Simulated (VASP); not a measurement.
# MgRh (P4mm) in VASP: single point with PBEsol

Aim: the single point of MgRh with PBEsol.

Everything below comes from runs of VASP 6.6.1. Logs are shortened: lines on timing, memory, paths and dates and some standing lists are left out, and cuts for length are marked.

### 1 The cell of the first run

The structure is tetragonal, space group P4mm (No. 99). Conventional cell: a = 3.099 Å, b = 3.099 Å, c = 3.099 Å, α = 90.00°, β = 90.00°, γ = 90.00°. Within 3.5 Å of Mg (site symmetry 4mm) lie 8 Rh at 2.65 to 2.72 Å and 6 Mg at 3.10 Å. Rh (site symmetry 4mm) has 8 Mg at 2.65 to 2.72 Å and 6 Rh at 3.10 Å within 3.5 Å.

### 2 Single point, PBEsol (all Mg atoms moved +0.062 Å, as atom 1 along Cartesian [0 0 1])

Input file INCAR:

```
  PREC = Accurate
  ENCUT = 520
  EDIFF = 1E-6
  ISMEAR = 0
  SIGMA = 0.15
  LREAL = F
  LASPH = T
  NELM = 80
  ALGO = Fast
  ISIF = 2
  LWAVE = F
  LCHARG = F
  GGA = PS
  NBANDS = 16
```

Input file KPOINTS:

```
regular mesh
0
Gamma
  16 16 16
```

Input file POSCAR:

```
MgRh
1.0
    3.0992000000      0.0000000000      0.0000000000
    0.0000000000      3.0992000000      0.0000000000
    0.0000000000      0.0000000000      3.0992000000
Mg Rh
1 1
Direct
    0.0000000000      0.0000000000      0.0201664946
    0.5000000000      0.5000000000      0.5000000000
```

Potentials or basis: VASP PAW PBE potentials, release 64 (Mg, Rh_pv).

Started as:

```
$ cat potpaw_PBE.64/Mg/POTCAR potpaw_PBE.64/Rh_pv/POTCAR > POTCAR
$ mpirun -np 1 vasp_std > vasp.out
```

OUTCAR:

```text
PREC = Accurate
   ENCUT = 520
   EDIFF = 1E-6
   ISMEAR = 0
   LREAL = F
   LASPH = T
   NELM = 80
   ISIF = 2
   GGA = PS

 ion  position               nearest neighbor table
   1  0.000  0.000  0.020-   2 2.65   2 2.65   2 2.65   2 2.65   2 2.72   2 2.72   2 2.72   2 2.72

   2  0.500  0.500  0.500-   1 2.65   1 2.65   1 2.65   1 2.65   1 2.72   1 2.72   1 2.72   1 2.72

  LATTYP: Found a simple cubic cell.
 ALAT       =     3.0992000000

  Lattice vectors:

 A1 = (   3.0992000000,   0.0000000000,   0.0000000000)
 A2 = (   0.0000000000,   3.0992000000,   0.0000000000)
 A3 = (   0.0000000000,   0.0000000000,   3.0992000000)

Analysis of symmetry for initial positions (statically):
=====================================================================
 Subroutine PRICEL returns:
 Original cell was already a primitive cell.

 Routine SETGRP: Setting up the symmetry group for a
 simple cubic supercell.

 Subroutine GETGRP returns: Found  8 space group operations
 (whereof  8 operations were pure point group operations)
 out of a pool of 48 trial point group operations.

The static configuration has the point symmetry C_4v.

Analysis of symmetry for dynamics (positions and initial velocities):
=====================================================================
 Subroutine PRICEL returns:
 Original cell was already a primitive cell.

 Routine SETGRP: Setting up the symmetry group for a
 simple cubic supercell.

 Subroutine GETGRP returns: Found  8 space group operations
 (whereof  8 operations were pure point group operations)
 out of a pool of 48 trial point group operations.

The dynamic configuration has the point symmetry C_4v.

 Subroutine INISYM returns: Found  8 space group operations
 (whereof  8 operations are pure point group operations),
 and found     1 'primitive' translations

----------------------------------------------------------------------------------------

                                     Primitive cell

  volume of cell :      29.7679

  direct lattice vectors                    reciprocal lattice vectors
     3.099200000  0.000000000  0.000000000     0.322663913  0.000000000  0.000000000
     0.000000000  3.099200000  0.000000000     0.000000000  0.322663913  0.000000000
     0.000000000  0.000000000  3.099200000     0.000000000  0.000000000  0.322663913

  length of vectors
     3.099200000  3.099200000  3.099200000     0.322663913  0.322663913  0.322663913

  position of ions in fractional coordinates (direct lattice)
     0.000000000  0.000000000  0.020166495
     0.500000000  0.500000000  0.500000000

  ion indices of the primitive-cell ions
   primitive index   ion index
                 1           1
                 2           2

----------------------------------------------------------------------------------------

 KPOINTS: regular mesh

Automatic generation of k-mesh.
 Grid dimensions read from file:
 generate k-points for:   16   16   16

 Generating k-lattice:

  Cartesian coordinates                     Fractional coordinates (reciprocal lattice)
     0.020166495  0.000000000  0.000000000     0.062500000  0.000000000  0.000000000
     0.000000000  0.020166495  0.000000000     0.000000000  0.062500000  0.000000000
     0.000000000  0.000000000  0.020166495     0.000000000  0.000000000  0.062500000

  Length of vectors
     0.020166495  0.020166495  0.020166495

  Shift w.r.t. Gamma in fractional coordinates (k-lattice)
     0.000000000  0.000000000  0.000000000

 Subroutine IBZKPT returns following result:
 ===========================================

 Found    405 irreducible k-points:

 Following reciprocal coordinates:
            Coordinates               Weight
  0.000000  0.000000  0.000000      1.000000
  0.062500  0.000000  0.000000      4.000000
  0.000000  0.000000  0.062500      2.000000
  0.125000  0.000000  0.000000      4.000000
  0.000000  0.000000  0.125000      2.000000
  0.187500  0.000000  0.000000      4.000000
[... 16 lines left out ...]
  0.187500  0.062500  0.000000      8.000000
  0.000000  0.187500  0.062500      8.000000
 [... further k-points ...]
   k-points           NKPTS =    405   k-points in BZ     NKDIM =    405   number of bands    NBANDS=     16
   number of dos      NEDOS =    301   number of ions     NIONS =      2
   total plane-waves  NPLWV =  13824
   dimension x,y,z NGX =    24 NGY =   24 NGZ =   24
   dimension x,y,z NGXF=    48 NGYF=   48 NGZF=   48
   ions per type =               1   1
   NGX,Y,Z   is equivalent  to a cutoff of  12.87, 12.87, 12.87 a.u.
   NGXF,Y,Z  is equivalent  to a cutoff of  25.75, 25.75, 25.75 a.u.
 SYSTEM =  unknown system
   PREC   = accura    normal or accurate (medium, high low for compatibility)
   ISTART =      0    job   : 0-new  1-cont  2-samecut
   ICHARG =      2    charge: 1-file 2-atom 10-const
   ISPIN  =      1    spin polarized calculation?
   LNONCOLLINEAR =      F non collinear calculations
   LSORBIT =      F    spin-orbit coupling
   LASPH  =      T    aspherical Exc in radial PAW
   ENCUT  =  520.0 eV  38.22 Ry    6.18 a.u.   5.76  5.76  5.76*2*pi/ulx,y,z
   NELM   =     80;   NELMIN=  2; NELMDL= -5     # of ELM steps
   EDIFF  = 0.1E-05   stopping-criterion for ELM
   LREAL  =      F    real-space projection
   EDIFFG = 0.1E-04   stopping-criterion for IOM
   NSW    =      0    number of steps for IOM
   IBRION =     -1    ionic relax: 0-MD 1-quasi-New 2-CG
   NFREE  =      0    steps in history (QN), initial steepest desc. (CG)
   ISIF   =      2    stress and relaxation
   ISYM   =      2    0-nonsym 1-usesym 2-fastsym
   POTIM  = 0.5000    time-step for ionic-motion
   TEBEG  =    0.0;   TEEND  =   0.0 temperature during run
   PSTRESS=    0.0 pullay stress
   NELECT =      17.0000    total number of electrons
   NUPDOWN=      -1.0000    fix difference up-down
   EMIN   =  10.00;   EMAX   =-10.00  energy-range for DOS
   EFERMI =   0.00;   METHOD = LEGACY
   ISMEAR =     0;   SIGMA  =   0.15  broadening in eV -4-tet -1-fermi 0-gaus
   EFERMI_NEDOS =   21; number of points for ismear=-14 and -15
   IALGO  =     68    algorithm
   IMIX   =      4    mixing-type and parameters
     AMIX     =   0.40;   BMIX     =  1.00
     AMIX_MAG =   1.60;   BMIX_MAG =  1.00
  volume/ion in A,a.u.               =      14.88       100.44
  Fermi-wavevector in a.u.,A,eV,Ry     =   1.358235  2.566692 25.100054  1.844802
  Thomas-Fermi vector in A             =   2.485085
   LORBIT       =      0    0 simple, 1 ext, 2 COOP (PROOUT), +10 PAW based schemes
   GGA     = PS    functional components
   LHFCALC =     F    Hartree Fock is set to
   AEXX    =    0.0000 exact exchange contribution
   IVDW    =     0    specifies the selected vdW correction
   LEPSILON=     F    determine dielectric tensor
   LRPA    =     F    only Hartree local field effects (RPA)
 non-spin polarized calculation
 RMM-DIIS sequential band-by-band and
 Gauss-broadening in eV      SIGMA  =   0.15
  energy-cutoff  :      520.00
  volume of cell :       29.77
 maximum number of plane-waves:       840
 NGX is ok and might be reduce to    24
   NGX = 11   NGY = 11   NGZ = 11

 number of electron      17.0000011 magnetization

 Free energy of the ion-electron system (eV)
  ---------------------------------------------------
  ext. energy  EPLUGINS =         0.00000000
  ---------------------------------------------------
  free energy    TOTEN  =       -10.62513386 eV

  energy without entropy =      -10.60953067  energy(sigma->0) =      -10.61733226

 E-fermi :   6.5974     XC(G=0): -11.8127

 val. band max:        6.5954507551   @ k =   0.2500   0.0625   0.5000
 cond. band min:       6.6018437576   @ k =   0.0625   0.4375   0.4375
 fundamental gap:      0.0063930025
 Fermi energy:         6.5973606971

 k-point     1 :       0.0000    0.0000    0.0000
  band No.  band energies     occupation
      1     -38.5120      2.00000
      2     -38.5120      2.00000
      3     -38.5111      2.00000
      4      -0.4055      2.00000
      5       3.6929      2.00000
      6       3.6966      2.00000
[... 8 lines left out ...]
     15      23.3433      0.00000
     16      26.9159      0.00000

 k-point     2 :       0.0625    0.0000    0.0000
  band No.  band energies     occupation
      1     -38.5155      2.00000
      2     -38.5117      2.00000
      3     -38.5108      2.00000
      4      -0.3361      2.00000
      5       3.7129      2.00000
      6       3.7265      2.00000
[... 8 lines left out ...]
     15      23.5677      0.00000
     16      26.7040      0.00000

 k-point     3 :       0.0000    0.0000    0.0625
  band No.  band energies     occupation
      1     -38.5146      2.00000
      2     -38.5117      2.00000
      3     -38.5117      2.00000
      4      -0.3361      2.00000
      5       3.7103      2.00000
      6       3.7290      2.00000
[... 8 lines left out ...]
     15      23.5667      0.00000
     16      26.6949      0.00000

 k-point     4 :       0.1250    0.0000    0.0000
  band No.  band energies     occupation
      1     -38.5257      2.00000
      2     -38.5109      2.00000
      3     -38.5100      2.00000
      4      -0.1308      2.00000
      5       3.7630      2.00000
      6       3.8179      2.00000
[... 8 lines left out ...]
     15      24.2572      0.00000
     16      26.1111      0.00000
[... 324 lines left out ...]
 k-point    22 :       0.0625    0.0000    0.1250
  band No.  band energies     occupation
      1     -38.5244      2.00000
      2     -38.5145      2.00000
      3     -38.5107      2.00000
      4      -0.0626      2.00000
      5       3.7873      2.00000
      6       3.8448      2.00000
[... 8 lines left out ...]
     15      24.4045      0.00000
     16      25.6335      0.00000

 k-point    23 :       0.1875    0.0625    0.0000
  band No.  band energies     occupation
      1     -38.5404      2.00000
      2     -38.5133      2.00000
      3     -38.5086      2.00000
      4       0.2680      2.00000
      5       3.8668      2.00000
      6       3.9760      2.00000
[... 8 lines left out ...]
     15      24.7244      0.00000
     16      25.2853      0.00000

 k-point    24 :       0.0000    0.1875    0.0625
  band No.  band energies     occupation
      1     -38.5404      2.00000
      2     -38.5124      2.00000
      3     -38.5095      2.00000
      4       0.2680      2.00000
      5       3.8661      2.00000
      6       3.9767      2.00000
[... 8 lines left out ...]
     15      24.7102      0.00000
     16      25.4310      0.00000

 [... further k-points ...]

------------------------ aborting loop because EDIFF is reached ----------------------------------------

  FORCE on cell =-STRESS in cart. coord.  units (eV):
  Direction    XX          YY          ZZ          XY          YZ          ZX
  --------------------------------------------------------------------------------------
  -------------------------------------------------------------------------------------
  Total       -0.3001590     -0.3001590     -0.3373827      0.0000000     -0.0000000     -0.0000000
  in kB      -16.1552291    -16.1552291    -18.1586950      0.0000000     -0.0000000     -0.0000000
  external PRESSURE =     -16.8230511 kB  Pullay stress =       0.0000000 kB

 VOLUME and BASIS-vectors are now :
 -----------------------------------------------------------------------------
  energy-cutoff  :      520.00
  volume of cell :       29.77
      direct lattice vectors                 reciprocal lattice vectors
     3.099200000  0.000000000  0.000000000     0.322663913  0.000000000  0.000000000
     0.000000000  3.099200000  0.000000000     0.000000000  0.322663913  0.000000000
     0.000000000  0.000000000  3.099200000     0.000000000  0.000000000  0.322663913

 POSITION                                       TOTAL-FORCE (eV/Angst)
 -----------------------------------------------------------------------------------
      0.00000      0.00000      0.06250         0.000000      0.000000     -0.353156
      1.54960      1.54960      1.54960         0.000000      0.000000      0.353156
 -----------------------------------------------------------------------------------
    total drift:                                0.000000     -0.000000     -0.000574

  FREE ENERGIE OF THE ION-ELECTRON SYSTEM (eV)
  ---------------------------------------------------
  free  energy   TOTEN  =       -10.6251338553 eV

  energy  without entropy=      -10.6095306671  energy(sigma->0) =      -10.61733226
```

Run time: 40 s. Hardware: 1 thread of Intel Xeon 6975P-C (Granite Rapids), shared host; peak memory 0.3 GiB.

What came out:

```
Free energy            : -10.6251 eV
Pressure               : -1.7 GPa
Largest force          : 0.353 eV/Å
Band gap on the k mesh : zero (an odd number of electrons rules out a gap without spin polarisation)
```

Forces on the atoms (eV/Å):
```
Mg   0.000  0.000 -0.353
Rh   0.000  0.000  0.353
```

Stress tensor (GPa, compression positive):
```
-1.62  0.00  0.00
 0.00 -1.62  0.00
 0.00  0.00 -1.82
```

Levels at points of the mesh, in eV from the Fermi level:
| k point | band 7 | band 8 | band 9 | band 10 | band 11 | band 12 |
| --- | --- | --- | --- | --- | --- | --- |
| (0.00, 0.00, 0.00) | -0.18 | -0.18 | -0.18 | 8.31 | 8.32 | 8.32 |
| (0.50, 0.00, 0.00) | -1.23 | -1.22 | -0.04 | 1.70 | 9.26 | 11.74 |
| (0.00, 0.00, 0.50) | -1.22 | -1.22 | -0.04 | 1.71 | 9.26 | 11.73 |
| (0.50, 0.50, 0.00) | -1.07 | 0.69 | 0.69 | 0.69 | 4.55 | 7.37 |
| (0.00, 0.50, 0.50) | -1.07 | 0.68 | 0.69 | 0.70 | 4.55 | 7.37 |
| (0.50, 0.50, 0.50) | 0.75 | 0.75 | 4.56 | 4.56 | 4.57 | 7.48 |

Caveat: the cell differs from its parent crystal (all Mg atoms moved +0.062 Å, as atom 1 along Cartesian [0 0 1]); the PAW data sets were made with another functional, which shifts forces and pressure a little.
